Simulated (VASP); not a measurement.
# ScF3 (P6_3/mmc) in VASP: further runs

Runs on ScF3. Level: PBE. Tasks: electric field gradients.

Everything below comes from runs of VASP 6.6.1. Logs are shortened: lines on timing, memory, paths and dates and some standing lists are left out, and cuts for length are marked.

### Step 1. The structure

Symmetry: P6_3/mmc, No. 194, hexagonal system. Conventional cell: a = 7.816 Å, b = 7.816 Å, c = 8.023 Å, α = 90.00°, β = 90.00°, γ = 120.00°. Sc (site symmetry 2/m) has 6 F at 2.01 to 2.02 Å as nearest neighbours. F (site symmetry mm2) is surrounded by 2 Sc at 2.01 Å. F (site symmetry m) is surrounded by 2 Sc at 2.02 Å.

### Step 2. Electric field gradients, PBE

The input, INCAR:

```
PREC = Accurate ; ENCUT = 520
EDIFF = 1E-8 ; ISMEAR = -1
SIGMA = 0.02 ; LREAL = Auto
LASPH = True ; NELM = 80
ALGO = Fast ; ISIF = 2
LWAVE = False ; LCHARG = False
GGA = PE ; LEFG = True
NBANDS = 114
```

The input, KPOINTS:

```
Automatic mesh
0
Gamma
  3 3 3
```

The input, POSCAR:

```
ScF3
1.0
    7.8163000000      0.0000000000      0.0000000000
   -3.9081500000      6.7691143636      0.0000000000
    0.0000000000      0.0000000000      8.0229400000
Sc F
6 18
Direct
    0.5000000000      0.0000000000      0.0000000000
    0.5000000000      0.5000000000      0.5000000000
    0.0000000000      0.5000000000      0.0000000000
    0.5000000000      0.0000000000      0.5000000000
    0.5000000000      0.5000000000      0.0000000000
    0.0000000000      0.5000000000      0.5000000000
    0.5012000000      0.4988000000      0.2500000000
    0.0024000000      0.5012000000      0.7500000000
    0.5012000000      0.0024000000      0.2500000000
    0.4988000000      0.5012000000      0.7500000000
    0.9976000000      0.4988000000      0.2500000000
    0.4988000000      0.9976000000      0.7500000000
    0.4259000000      0.2129500000      0.9988000000
    0.2129500000      0.4259000000      0.4988000000
    0.7870500000      0.2129500000      0.9988000000
    0.5741000000      0.7870500000      0.4988000000
    0.7870500000      0.5741000000      0.9988000000
    0.2129500000      0.7870500000      0.4988000000
    0.7870500000      0.5741000000      0.5012000000
    0.5741000000      0.7870500000      0.0012000000
    0.7870500000      0.2129500000      0.5012000000
    0.2129500000      0.4259000000      0.0012000000
    0.4259000000      0.2129500000      0.5012000000
    0.2129500000      0.7870500000      0.0012000000
```

Potentials or basis: VASP PAW PBE potentials, release 64 (Sc_sv, F).

Command:

```sh
$ cat potpaw_PBE.64/Sc_sv/POTCAR potpaw_PBE.64/F/POTCAR > POTCAR
$ mpirun -np 1 vasp_std > vasp.out
```

OUTCAR:

```text
PREC = Accurate
   ENCUT = 520
   EDIFF = 1E-8
   ISMEAR = -1
   LREAL = Auto
   LASPH = True
   NELM = 80
   ISIF = 2
   GGA = PE

 ion  position               nearest neighbor table
   1  0.500  0.000  0.000-   9 2.01  12 2.01  13 2.02  20 2.02  15 2.02  24 2.02
   2  0.500  0.500  0.500-   7 2.01  10 2.01  16 2.02  23 2.02  19 2.02  14 2.02
   3  0.000  0.500  0.000-   8 2.01  11 2.01  15 2.02  24 2.02  22 2.02  17 2.02
   4  0.500  0.000  0.500-   9 2.01  12 2.01  16 2.02  23 2.02  21 2.02  18 2.02
   5  0.500  0.500  0.000-   7 2.01  10 2.01  13 2.02  20 2.02  17 2.02  22 2.02
   6  0.000  0.500  0.500-   8 2.01  11 2.01  18 2.02  21 2.02  19 2.02  14 2.02
   7  0.501  0.499  0.250-   2 2.01   5 2.01
   8  0.002  0.501  0.750-   3 2.01   6 2.01
   9  0.501  0.002  0.250-   1 2.01   4 2.01
  10  0.499  0.501  0.750-   2 2.01   5 2.01
  11  0.998  0.499  0.250-   3 2.01   6 2.01
  12  0.499  0.998  0.750-   1 2.01   4 2.01
[... 10 lines left out ...]
  23  0.426  0.213  0.501-   2 2.02   4 2.02
  24  0.213  0.787  0.001-   3 2.02   1 2.02

  LATTYP: Found a hexagonal cell.
 ALAT       =     7.8163000000
 C/A-ratio  =     1.0264370610

  Lattice vectors:

 A1 = (   7.8163000000,   0.0000000000,   0.0000000000)
 A2 = (  -3.9081500000,   6.7691143636,   0.0000000000)
 A3 = (   0.0000000000,   0.0000000000,   8.0229400000)

Analysis of symmetry for initial positions (statically):
=====================================================================
 Subroutine PRICEL returns:
 Original cell was already a primitive cell.

 Routine SETGRP: Setting up the symmetry group for a
 hexagonal supercell.

 Subroutine GETGRP returns: Found 24 space group operations
 (whereof 12 operations were pure point group operations)
 out of a pool of 24 trial point group operations.

The static configuration has the point symmetry D_3d.
 The point group associated with its full space group is D_6h.

Analysis of symmetry for dynamics (positions and initial velocities):
=====================================================================
 Subroutine PRICEL returns:
 Original cell was already a primitive cell.

 Routine SETGRP: Setting up the symmetry group for a
 hexagonal supercell.

 Subroutine GETGRP returns: Found 24 space group operations
 (whereof 12 operations were pure point group operations)
 out of a pool of 24 trial point group operations.

The dynamic configuration has the point symmetry D_3d.
 The point group associated with its full space group is D_6h.

 Subroutine INISYM returns: Found 24 space group operations
 (whereof 12 operations are pure point group operations),
 and found     1 'primitive' translations

----------------------------------------------------------------------------------------

                                     Primitive cell

  volume of cell :     424.4892

  direct lattice vectors                    reciprocal lattice vectors
     7.816300000  0.000000000  0.000000000     0.127937771  0.073864907  0.000000000
    -3.908150000  6.769114364  0.000000000     0.000000000  0.147729813  0.000000000
     0.000000000  0.000000000  8.022940000     0.000000000  0.000000000  0.124642587

  length of vectors
     7.816300000  7.816300000  8.022940000     0.147729813  0.147729813  0.124642587

  position of ions in fractional coordinates (direct lattice)
     0.500000000  0.000000000  0.000000000
     0.500000000  0.500000000  0.500000000
     0.000000000  0.500000000  0.000000000
     0.500000000  0.000000000  0.500000000
     0.500000000  0.500000000  0.000000000
     0.000000000  0.500000000  0.500000000
[... 16 lines left out ...]
     0.425900000  0.212950000  0.501200000
     0.212950000  0.787050000  0.001200000

  ion indices of the primitive-cell ions
   primitive index   ion index
                 1           1
                 2           2
                 3           3
                 4           4
                 5           5
                 6           6
[... 16 lines left out ...]
                23          23
                24          24

----------------------------------------------------------------------------------------
[... 61 lines left out ...]
   PSTRESS=    0.0 pullay stress
   NELECT =     192.0000    total number of electrons
   NUPDOWN=      -1.0000    fix difference up-down
   EMIN   =  10.00;   EMAX   =-10.00  energy-range for DOS
   EFERMI =   0.00;   METHOD = LEGACY
   ISMEAR =    -1;   SIGMA  =   0.02  broadening in eV -4-tet -1-fermi 0-gaus
   EFERMI_NEDOS =   21; number of points for ismear=-14 and -15
   IALGO  =     68    algorithm
   IMIX   =      4    mixing-type and parameters
     AMIX     =   0.40;   BMIX     =  1.00
     AMIX_MAG =   1.60;   BMIX_MAG =  1.00
  volume/ion in A,a.u.               =      17.69       119.36
  Fermi-wavevector in a.u.,A,eV,Ry     =   1.256666  2.374754 21.486433  1.579208
  Thomas-Fermi vector in A             =   2.390362
   LORBIT       =      0    0 simple, 1 ext, 2 COOP (PROOUT), +10 PAW based schemes
   GGA     = PE    functional components
   LHFCALC =     F    Hartree Fock is set to
   AEXX    =    0.0000 exact exchange contribution
   IVDW    =     0    specifies the selected vdW correction
   LEPSILON=     F    determine dielectric tensor
   LRPA    =     F    only Hartree local field effects (RPA)
 non-spin polarized calculation
 RMM-DIIS sequential band-by-band and
  energy-cutoff  :      520.00
  volume of cell :      424.49
 maximum number of plane-waves:     11460
 NGX is ok and might be reduce to    60
   NGX = 29   NGY = 29   NGZ = 29

 number of electron     191.9999966 magnetization

 Free energy of the ion-electron system (eV)
  ---------------------------------------------------
  ext. energy  EPLUGINS =         0.00000000
  ---------------------------------------------------
  free energy    TOTEN  =      -164.90036781 eV

  energy without entropy =     -164.90036781  energy(sigma->0) =     -164.90036781

 E-fermi :  -3.5869     XC(G=0):  -7.6843

 val. band max:       -4.0753019041   @ k =   0.0000   0.0000   0.0000
 cond. band min:       2.2187758440   @ k =   0.0000   0.0000   0.0000
 fundamental gap:      6.2940777480
 Fermi energy:        -3.5868503453

 k-point     1 :       0.0000    0.0000    0.0000
  band No.  band energies     occupation
      1     -50.0669      2.00000
      2     -50.0621      2.00000
      3     -50.0585      2.00000
      4     -50.0585      2.00000
      5     -50.0537      2.00000
      6     -50.0537      2.00000
[... 655 lines left out ...]
    107       3.1157      0.00000
    108       3.1304      0.00000
 [bands above 108 left out]

------------------------ aborting loop because EDIFF is reached ----------------------------------------

  FORCE on cell =-STRESS in cart. coord.  units (eV):
  Direction    XX          YY          ZZ          XY          YZ          ZX
  --------------------------------------------------------------------------------------
  -------------------------------------------------------------------------------------
  Total        7.2680227      7.2680227      9.9491038     -0.0000000      0.0000000     -0.0000000
  in kB       27.4321748     27.4321748     37.5515554     -0.0000000      0.0000000     -0.0000000
  external PRESSURE =      30.8053017 kB  Pullay stress =       0.0000000 kB

 VOLUME and BASIS-vectors are now :
 -----------------------------------------------------------------------------
  energy-cutoff  :      520.00
  volume of cell :      424.49
      direct lattice vectors                 reciprocal lattice vectors
     7.816300000  0.000000000  0.000000000     0.127937771  0.073864907  0.000000000
    -3.908150000  6.769114364  0.000000000     0.000000000  0.147729813  0.000000000
     0.000000000  0.000000000  8.022940000     0.000000000  0.000000000  0.124642587

 POSITION                                       TOTAL-FORCE (eV/Angst)
 -----------------------------------------------------------------------------------
      3.90815      0.00000      0.00000         0.000000     -0.000000     -0.000000
      1.95408      3.38456      4.01147         0.000000     -0.000000     -0.000000
     -1.95408      3.38456      0.00000         0.000000     -0.000000     -0.000000
      3.90815      0.00000      4.01147         0.000000     -0.000000     -0.000000
      1.95408      3.38456      0.00000         0.000000     -0.000000     -0.000000
     -1.95408      3.38456      4.01147         0.000000     -0.000000     -0.000000
[... 16 lines left out ...]
      2.49672      1.44148      4.02110        -0.071010     -0.040998      0.006484
     -1.41143      5.32763      0.00963        -0.071010      0.040998      0.006484
 -----------------------------------------------------------------------------------
    total drift:                                0.000000      0.000000     -0.000000

  FREE ENERGIE OF THE ION-ELECTRON SYSTEM (eV)
  ---------------------------------------------------
  free  energy   TOTEN  =      -164.9003678076 eV

  energy  without entropy=     -164.9003678076  energy(sigma->0) =     -164.90036781

 Electric field gradients (V/A^2)
---------------------------------------------------------------------
 ion       V_xx      V_yy      V_zz      V_xy      V_xz      V_yz
---------------------------------------------------------------------
   1       6.627    -3.377    -3.250    -0.000     0.000    -0.220
   2      -0.875     4.124    -3.249     4.329     0.191    -0.110
   3      -0.876     4.126    -3.250    -4.332     0.191     0.110
   4       6.627    -3.377    -3.250    -0.000    -0.000     0.220
   5      -0.875     4.124    -3.249     4.329    -0.191     0.110
   6      -0.876     4.126    -3.250    -4.332    -0.191    -0.110
[... 16 lines left out ...]
  23      -3.920    34.350   -30.431   -33.148    -0.039    -0.022
  24      -3.920    34.352   -30.432    33.144    -0.039     0.022
---------------------------------------------------------------------

 Electric field gradients after diagonalization (V/A^2)
 (convention: |V_zz| > |V_xx| > |V_yy|)
----------------------------------------------------------------------
 ion       V_xx      V_yy      V_zz     asymmetry (V_yy - V_xx)/ V_zz
----------------------------------------------------------------------
   1      -3.543    -3.084     6.627       0.069
   2      -3.540    -3.083     6.623       0.069
   3      -3.543    -3.084     6.627       0.069
   4      -3.543    -3.084     6.627       0.069
   5      -3.540    -3.083     6.623       0.069
   6      -3.543    -3.084     6.627       0.069
[... 16 lines left out ...]
  23     -30.431   -23.059    53.489       0.138
  24     -30.432   -23.055    53.487       0.138
----------------------------------------------------------------------

           NMR quadrupolar parameters

 Cq : quadrupolar parameter    Cq=e*Q*V_zz/h
 eta: asymmetry parameters     (V_yy - V_xx)/ V_zz
 Q  : nuclear electric quadrupole moment in mb (millibarn)
----------------------------------------------------------------------
 ion       Cq(MHz)       eta       Q (mb)
----------------------------------------------------------------------
   1       0.016       0.069       1.000
   2       0.016       0.069       1.000
   3       0.016       0.069       1.000
   4       0.016       0.069       1.000
   5       0.016       0.069       1.000
   6       0.016       0.069       1.000
[... 16 lines left out ...]
  23       0.129       0.138       1.000
  24       0.129       0.138       1.000
----------------------------------------------------------------------
```

It took 7.8 min on 1 thread of Intel Xeon Platinum 8559C (Emerald Rapids), shared host; peak memory 0.55 GiB.

What came out:

```yaml
Free_energy: -164.9004 eV
Pressure: 3.1 GPa
Largest_force: 0.082 eV/Å
Band_gap_on_the_k_mesh: 6.29 eV
```

Forces on the atoms (eV/Å):
```
Sc   0.000  0.000  0.000
Sc   0.000  0.000  0.000
Sc   0.000  0.000  0.000
Sc   0.000  0.000  0.000
Sc   0.000  0.000  0.000
Sc   0.000  0.000  0.000
F    0.003 -0.002  0.000
F    0.003  0.002  0.000
F    0.000  0.004  0.000
F   -0.003  0.002  0.000
F   -0.003 -0.002  0.000
F    0.000 -0.004  0.000
F   -0.071 -0.041 -0.006
F    0.000 -0.082 -0.006
F    0.071 -0.041 -0.006
F    0.071  0.041 -0.006
F    0.000  0.082 -0.006
F   -0.071  0.041 -0.006
F    0.000  0.082  0.006
F    0.071  0.041  0.006
F    0.071 -0.041  0.006
F    0.000 -0.082  0.006
F   -0.071 -0.041  0.006
F   -0.071  0.041  0.006
```

Stress tensor (GPa, compression positive):
```
2.74 0.00 0.00
0.00 2.74 0.00
0.00 0.00 3.76
```

Electric field gradients, principal values (V/Å²):
```csv
atom,Vxx,Vyy,Vzz
1 Sc,-3.084,-3.543,6.627
2 Sc,-3.083,-3.540,6.623
3 Sc,-3.084,-3.543,6.627
4 Sc,-3.084,-3.543,6.627
5 Sc,-3.083,-3.540,6.623
6 Sc,-3.084,-3.543,6.627
7 F,-27.228,-29.897,57.125
8 F,-27.229,-29.897,57.127
9 F,-27.229,-29.897,57.127
10 F,-27.228,-29.897,57.125
11 F,-27.229,-29.897,57.127
12 F,-27.229,-29.897,57.127
13 F,-23.059,-30.431,53.489
14 F,-23.059,-30.431,53.489
15 F,-23.055,-30.432,53.487
16 F,-23.059,-30.431,53.489
17 F,-23.059,-30.431,53.489
18 F,-23.055,-30.432,53.487
19 F,-23.059,-30.431,53.489
20 F,-23.059,-30.431,53.489
21 F,-23.055,-30.432,53.487
22 F,-23.059,-30.431,53.489
23 F,-23.059,-30.431,53.489
24 F,-23.055,-30.432,53.487
```

Caveat: an odd mesh through Γ misses points on the zone boundary, where band edges often lie.

[end of part 1 of 2]
